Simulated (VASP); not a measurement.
# SrNiO2 (Cmcm) in VASP: single point with r2SCAN+U

Aim: the single point of SrNiO2 with r2SCAN+U.

All numbers are computed with VASP 6.6.1; they aren't measurements. Logs are shortened: lines on timing, memory, paths and dates and some standing lists are left out, and cuts for length are marked.

## 1. The cell of the first run

Symmetry: Cmcm, No. 63, orthorhombic system. The conventional cell has a = 3.625 Å, b = 16.564 Å, c = 3.963 Å, α = 90.00°, β = 90.00°, γ = 90.00°. Within 3.3 Å of Sr (site symmetry m2m) lie 7 O at 2.48 to 2.69 Å and 4 Ni at 3.23 Å. Within 2.5 Å of Ni (site symmetry m2m) lie 4 O at 1.92 to 1.99 Å. Within 2.5 Å of O (site symmetry m2m) lie 3 Ni at 1.92 to 1.98 Å. Within 2.7 Å of O (site symmetry m2m) lie 1 Ni at 1.99 Å and 5 Sr at 2.48 to 2.69 Å.

## 2. Single point, r2SCAN+U, collinear spin, antiferromagnetic start

Contents of POSCAR:

```
SrNiO2
1.0
    1.8126243900      8.2820888900      0.0000000000
    1.8126243900     -8.2820888900      0.0000000000
    0.0000000000      0.0000000000     -3.9633758700
Sr Ni O
2 2 4
Direct
    0.3310000000      0.6690000000      0.7500000000
    0.6690000000      0.3310000000      0.2500000000
    0.0610000000      0.9390000000      0.7500000000
    0.9390000000      0.0610000000      0.2500000000
    0.9450000000      0.0550000000      0.7500000000
    0.0550000000      0.9450000000      0.2500000000
    0.1810000000      0.8190000000      0.7500000000
    0.8190000000      0.1810000000      0.2500000000
```

Contents of INCAR.step1:

```
PREC = Accurate
ENCUT = 520
ISMEAR = -1
SIGMA = 0.1
LREAL = F
LASPH = T
NELM = 150
ISPIN = 2
MAGMOM = 0 0 2 -2 0 0 0 0
LMAXMIX = 4
LDAU = T
LDAUTYPE = 2
LDAUL = -1 2 -1
LDAUU = 0 6.76 0
LDAUJ = 0 0 0
NBANDS = 46
GGA = PE
ALGO = Normal
EDIFF = 1E-4
LWAVE = T
LCHARG = F
```

Contents of INCAR.step2:

```
PREC = Accurate
ENCUT = 520
EDIFF = 1E-6
ISMEAR = -1
SIGMA = 0.1
LREAL = F
LASPH = T
NELM = 150
ALGO = Normal
ISIF = 2
LWAVE = F
LCHARG = F
ISPIN = 2
MAGMOM = 0 0 2 -2 0 0 0 0
LORBIT = 11
LMAXMIX = 4
LDAU = T
LDAUTYPE = 2
LDAUL = -1 2 -1
LDAUU = 0 6.76 0
LDAUJ = 0 0 0
LDAUPRINT = 1
METAGGA = R2SCAN
LMIXTAU = T
NBANDS = 46
ISTART = 1
```

Contents of KPOINTS:

```
regular mesh
0
Gamma
  5 5 5
```

Potentials or basis: VASP PAW PBE potentials, release 64 (Sr_sv, Ni, O).

Started as:

```sh
> cat potpaw_PBE.64/Sr_sv/POTCAR potpaw_PBE.64/Ni/POTCAR potpaw_PBE.64/O/POTCAR > POTCAR
> cp INCAR.step1 INCAR
> mpirun -np 1 vasp_std > vasp.out
> cp INCAR.step2 INCAR
> mpirun -np 1 vasp_std > vasp.out
```

OUTCAR:

```text
PREC = Accurate
   ENCUT = 520
   EDIFF = 1E-6
   ISMEAR = -1
   LREAL = F
   LASPH = T
   NELM = 150
   ISIF = 2
   ISPIN = 2
   LORBIT = 11
   METAGGA = R2SCAN
   ISTART = 1

 ion  position               nearest neighbor table
   1  0.331  0.669  0.750-   7 2.48   5 2.62   5 2.62   8 2.69   8 2.69   8 2.69   8 2.69   4 3.23
                             4 3.23   4 3.23   4 3.23   2 3.80   2 3.80   2 3.80   2 3.80
   2  0.669  0.331  0.250-   8 2.48   6 2.62   6 2.62   7 2.69   7 2.69   7 2.69   7 2.69   3 3.23
                             3 3.23   3 3.23   3 3.23   1 3.80   1 3.80   1 3.80   1 3.80
   3  0.061  0.939  0.750-   5 1.92   6 1.98   6 1.98   7 1.99   4 2.83   4 2.83   2 3.23   2 3.23
                             2 3.23   2 3.23
   4  0.939  0.061  0.250-   6 1.92   5 1.98   5 1.98   8 1.99   3 2.83   3 2.83   1 3.23   1 3.23
                             1 3.23   1 3.23
   5  0.945  0.055  0.750-   3 1.92   4 1.98   4 1.98   1 2.62   1 2.62
   6  0.055  0.945  0.250-   4 1.92   3 1.98   3 1.98   2 2.62   2 2.62
   7  0.181  0.819  0.750-   3 1.99   1 2.48   2 2.69   2 2.69   2 2.69   2 2.69
   8  0.819  0.181  0.250-   4 1.99   2 2.48   1 2.69   1 2.69   1 2.69   1 2.69

  LATTYP: Found a base centered orthorhombic cell.
 ALAT       =     3.6252487800
 B/A-ratio  =     4.5691147795
 C/A-ratio  =     1.0932700376

  Lattice vectors:

 A1 = (   1.8126243900,   8.2820888900,   0.0000000000)
 A2 = (   1.8126243900,  -8.2820888900,   0.0000000000)
 A3 = (   0.0000000000,   0.0000000000,  -3.9633758700)

Analysis of symmetry for initial positions (statically):
=====================================================================
 Subroutine PRICEL returns:
 Original cell was already a primitive cell.

 Routine SETGRP: Setting up the symmetry group for a
 base centered orthorhombic supercell.

 Subroutine GETGRP returns: Found  8 space group operations
 (whereof  4 operations were pure point group operations)
 out of a pool of  8 trial point group operations.

The static configuration has the point symmetry C_2h.
 The point group associated with its full space group is D_2h.

Analysis of symmetry for dynamics (positions and initial velocities):
=====================================================================
 Subroutine PRICEL returns:
 Original cell was already a primitive cell.

 Routine SETGRP: Setting up the symmetry group for a
 base centered orthorhombic supercell.

 Subroutine GETGRP returns: Found  8 space group operations
 (whereof  4 operations were pure point group operations)
 out of a pool of  8 trial point group operations.

The dynamic configuration has the point symmetry C_2h.
 The point group associated with its full space group is D_2h.

Analysis of structural, dynamic, and magnetic symmetry:
=====================================================================
 Subroutine PRICEL returns:
 Original cell was already a primitive cell.

 Routine SETGRP: Setting up the symmetry group for a
 base centered orthorhombic supercell.

 Subroutine GETGRP returns: Found  8 space group operations
 (whereof  4 operations were pure point group operations)
 out of a pool of  8 trial point group operations.

[... 181 lines left out ...]
  o =  0.9663  v =  0.0000  0.0000  0.0000  0.0000  0.0000  0.0000 -0.0000 -0.7409 -0.0000  0.6716      0.0000  0.0000  0.0000  0.0000  0.0000  0.0000  0.0000  0.0000  0.0000  0.0000
  o =  0.9857  v =  0.0000  0.0000  0.0000  0.0000  0.0000  1.0000  0.0000  0.0000  0.0000  0.0000      0.0000  0.0000  0.0000  0.0000  0.0000  0.0000  0.0000  0.0000  0.0000  0.0000
  o =  0.9866  v =  0.0000  0.0000  0.0000 -1.0000 -0.0000  0.0000  0.0000  0.0000  0.0000  0.0000      0.0000  0.0000  0.0000  0.0000  0.0000  0.0000  0.0000  0.0000  0.0000  0.0000
  o =  0.9877  v =  1.0000  0.0000  0.0000  0.0000  0.0000  0.0000  0.0000  0.0000  0.0000  0.0000      0.0000  0.0000  0.0000  0.0000  0.0000  0.0000  0.0000  0.0000  0.0000  0.0000
  o =  0.9942  v =  0.0000  0.0000  0.0000  0.0000  0.0000  0.0000 -1.0000  0.0000  0.0000 -0.0000      0.0000  0.0000  0.0000  0.0000  0.0000  0.0000  0.0000  0.0000  0.0000  0.0000
  o =  0.9962  v =  0.0000 -1.0000  0.0000 -0.0000 -0.0000  0.0000  0.0000  0.0000  0.0000  0.0000      0.0000  0.0000  0.0000  0.0000  0.0000  0.0000  0.0000  0.0000  0.0000  0.0000
  o =  1.0890  v =  0.0000  0.0000 -0.8719  0.0000 -0.4896  0.0000  0.0000  0.0000  0.0000  0.0000      0.0000  0.0000  0.0000  0.0000  0.0000  0.0000  0.0000  0.0000  0.0000  0.0000

atom =   4  type =  2  l = 2

 onsite density matrix

spin component  1

  0.9857 -0.0000  0.0000 -0.0000 -0.0000
 -0.0000  0.9942  0.0000 -0.0000  0.0000
  0.0000  0.0000  0.6220  0.0000 -0.3799
 -0.0000 -0.0000  0.0000  0.0319  0.0000
 -0.0000  0.0000 -0.3799  0.0000  0.5471

spin component  2

  0.9877  0.0000 -0.0000 -0.0000  0.0000
  0.0000  0.9962 -0.0000  0.0000 -0.0000
 -0.0000 -0.0000  1.0595  0.0000  0.0524
 -0.0000  0.0000  0.0000  0.9866  0.0000
  0.0000 -0.0000  0.0524  0.0000  0.9956

 occupancies and eigenvectors

  o =  0.0319  v =  0.0000  0.0000  0.0000  1.0000  0.0000  0.0000  0.0000  0.0000  0.0000  0.0000      0.0000  0.0000  0.0000  0.0000  0.0000  0.0000  0.0000  0.0000  0.0000  0.0000
  o =  0.2028  v =  0.0000 -0.0000  0.6716 -0.0000  0.7409  0.0000  0.0000  0.0000  0.0000  0.0000      0.0000  0.0000  0.0000  0.0000  0.0000  0.0000  0.0000  0.0000  0.0000  0.0000
  o =  0.9662  v =  0.0000  0.0000  0.0000  0.0000  0.0000  0.0000  0.0000 -0.4896 -0.0000  0.8719      0.0000  0.0000  0.0000  0.0000  0.0000  0.0000  0.0000  0.0000  0.0000  0.0000
  o =  0.9663  v =  0.0000  0.0000  0.7409 -0.0000 -0.6716  0.0000  0.0000  0.0000  0.0000  0.0000      0.0000  0.0000  0.0000  0.0000  0.0000  0.0000  0.0000  0.0000  0.0000  0.0000
  o =  0.9857  v =  1.0000  0.0000  0.0000  0.0000  0.0000  0.0000  0.0000  0.0000  0.0000  0.0000      0.0000  0.0000  0.0000  0.0000  0.0000  0.0000  0.0000  0.0000  0.0000  0.0000
  o =  0.9866  v =  0.0000  0.0000  0.0000  0.0000  0.0000  0.0000  0.0000  0.0000 -1.0000 -0.0000      0.0000  0.0000  0.0000  0.0000  0.0000  0.0000  0.0000  0.0000  0.0000  0.0000
  o =  0.9877  v =  0.0000  0.0000  0.0000  0.0000  0.0000  1.0000  0.0000  0.0000  0.0000  0.0000      0.0000  0.0000  0.0000  0.0000  0.0000  0.0000  0.0000  0.0000  0.0000  0.0000
  o =  0.9942  v =  0.0000 -1.0000  0.0000 -0.0000 -0.0000  0.0000  0.0000  0.0000  0.0000  0.0000      0.0000  0.0000  0.0000  0.0000  0.0000  0.0000  0.0000  0.0000  0.0000  0.0000
  o =  0.9962  v =  0.0000  0.0000  0.0000  0.0000  0.0000  0.0000  1.0000  0.0000  0.0000 -0.0000      0.0000  0.0000  0.0000  0.0000  0.0000  0.0000  0.0000  0.0000  0.0000  0.0000
  o =  1.0890  v =  0.0000  0.0000  0.0000  0.0000  0.0000  0.0000  0.0000 -0.8719 -0.0000 -0.4896      0.0000  0.0000  0.0000  0.0000  0.0000  0.0000  0.0000  0.0000  0.0000  0.0000

 number of electron      63.9999977 magnetization      -0.0000000

 Free energy of the ion-electron system (eV)
  ---------------------------------------------------
  ext. energy  EPLUGINS =         0.00000000
  ---------------------------------------------------
  free energy    TOTEN  =       -90.60474175 eV

  energy without entropy =      -90.60473297  energy(sigma->0) =      -90.60473736

 E-fermi :   3.7114     XC(G=0): -10.7646

 val. band max:        2.5101876805   @ k =   0.4000   0.4000   0.4000
 cond. band min:       4.6085104181   @ k =   0.0000   0.0000   0.0000
 fundamental gap:      2.0983227377
 Fermi energy:         3.7113871849

 spin component 1

 k-point     1 :       0.0000    0.0000    0.0000
  band No.  band energies     occupation
      1     -31.4932      1.00000
      2     -31.4386      1.00000
      3     -16.2628      1.00000
      4     -15.6383      1.00000
      5     -14.5861      1.00000
      6     -14.2945      1.00000
[... 2249 lines left out ...]
     43      11.6451      0.00000
     44      11.8239      0.00000

 [... further k-points ...]

 [bands above 44 left out]

------------------------ aborting loop because EDIFF is reached ----------------------------------------

  FORCE on cell =-STRESS in cart. coord.  units (eV):
  Direction    XX          YY          ZZ          XY          YZ          ZX
  --------------------------------------------------------------------------------------
  -------------------------------------------------------------------------------------
  Total       -1.5809645     -0.6979017     -4.5747736      0.0000000      0.0000000      0.0000000
  in kB      -21.2857880     -9.3964079    -61.5938324      0.0000000      0.0000000      0.0000000
  external PRESSURE =     -30.7586761 kB  Pullay stress =       0.0000000 kB

 VOLUME and BASIS-vectors are now :
 -----------------------------------------------------------------------------
  energy-cutoff  :      520.00
  volume of cell :      119.00
      direct lattice vectors                 reciprocal lattice vectors
     1.812624390  8.282088890  0.000000000     0.275843138  0.060371243  0.000000000
     1.812624390 -8.282088890  0.000000000     0.275843138 -0.060371243  0.000000000
     0.000000000  0.000000000 -3.963375870     0.000000000  0.000000000 -0.252310160

 POSITION                                       TOTAL-FORCE (eV/Angst)
 -----------------------------------------------------------------------------------
      1.81262     -2.79935     -2.97253         0.000000     -0.510227     -0.000000
      1.81262      2.79935     -0.99084         0.000000      0.510227     -0.000000
      1.81262     -7.27167     -2.97253         0.000000      0.320407      0.000000
      1.81262      7.27167     -0.99084         0.000000     -0.320407      0.000000
      1.81262      7.37106     -2.97253         0.000000     -0.274783     -0.000000
      1.81262     -7.37106     -0.99084         0.000000      0.274783     -0.000000
      1.81262     -5.28397     -2.97253         0.000000     -0.523270     -0.000000
      1.81262      5.28397     -0.99084         0.000000      0.523270     -0.000000
 -----------------------------------------------------------------------------------
    total drift:                               -0.000000     -0.000000      0.000000

  FREE ENERGIE OF THE ION-ELECTRON SYSTEM (eV)
  ---------------------------------------------------
  free  energy   TOTEN  =       -90.6047417515 eV

  energy  without entropy=      -90.6047329694  energy(sigma->0) =      -90.60473736

 total charge

# of ion       s       p       d       tot
------------------------------------------
    1        2.007   5.889   0.212   8.109
    2        2.007   5.889   0.212   8.109
    3        0.419   0.475   8.178   9.073
    4        0.419   0.475   8.178   9.073
    5        1.556   3.499   0.000   5.055
    6        1.556   3.499   0.000   5.055
    7        1.554   3.445   0.000   4.999
    8        1.554   3.445   0.000   4.999
--------------------------------------------------
tot         11.073  26.617  16.781  54.471

 magnetization (x)

# of ion       s       p       d       tot
------------------------------------------
    1        0.001   0.001   0.003   0.004
    2       -0.001  -0.001  -0.003  -0.004
    3        0.019   0.013   1.841   1.874
    4       -0.019  -0.013  -1.841  -1.874
    5       -0.006  -0.057   0.000  -0.063
    6        0.006   0.057   0.000   0.063
    7        0.002   0.015   0.000   0.016
    8       -0.002  -0.015   0.000  -0.016
--------------------------------------------------
tot          0.000   0.000   0.000   0.000
```

Wall time 64 min (1 thread of Oxide Virtual Turin-like, shared host); peak memory 0.59 GiB.

Results:

- Free energy: -90.6047 eV
- Pressure: -3.1 GPa
- Largest force: 0.523 eV/Å
- Band gap on the k mesh: 2.10 eV (least direct gap 2.51 eV)
- Net moment: 0.00 μB per cell
- Site moments: Sr +0.00, -0.00; Ni +1.87, -1.87; O -0.06, +0.06, +0.02, -0.02 μB
- Valence electrons inside the program's atomic spheres: Sr 8.11; Ni 9.07; O 5.05, 5.00 (each value once)

Forces in eV/Å, atoms in the order of the input:
```
Sr   0.000 -0.510  0.000
Sr   0.000  0.510  0.000
Ni   0.000  0.320  0.000
Ni   0.000 -0.320  0.000
O    0.000 -0.275  0.000
O    0.000  0.275  0.000
O    0.000 -0.523  0.000
O    0.000  0.523  0.000
```

Levels at points of the mesh, in eV from the valence-band top:
Spin up:
```
           k point  band 29  band 30  band 31  band 32  band 33  band 34  band 35  band 36
(0.00, 0.00, 0.00)    -0.73    -0.65    -0.42    -0.41     2.10     3.45     3.86     4.61
```
Spin down:
| k point | band 28 | band 29 | band 30 | band 31 | band 32 | band 33 | band 34 | band 35 | band 36 | band 37 |
| --- | --- | --- | --- | --- | --- | --- | --- | --- | --- | --- |
| (0.00, 0.00, 0.00) | -0.99 | -0.73 | -0.65 | -0.42 | -0.41 | 2.10 | 3.45 | 3.86 | 4.61 | 5.93 |

Eigenvalues of the final occupation matrices:
```tsv
site	spin	trace	eigenvalues
site 3 d	1	5.03	0.97 0.99 0.99 1.00 1.09
site 3 d	2	3.18	0.03 0.20 0.97 0.99 0.99
site 4 d	1	3.18	0.03 0.20 0.97 0.99 0.99
site 4 d	2	5.03	0.97 0.99 0.99 1.00 1.09
```

Caveat: the stress differs along the axes, from -6 to -1 GPa; the PAW data sets were made with another functional, which shifts forces and pressure a little. The state reached can hang on the start; a lower one may exist.
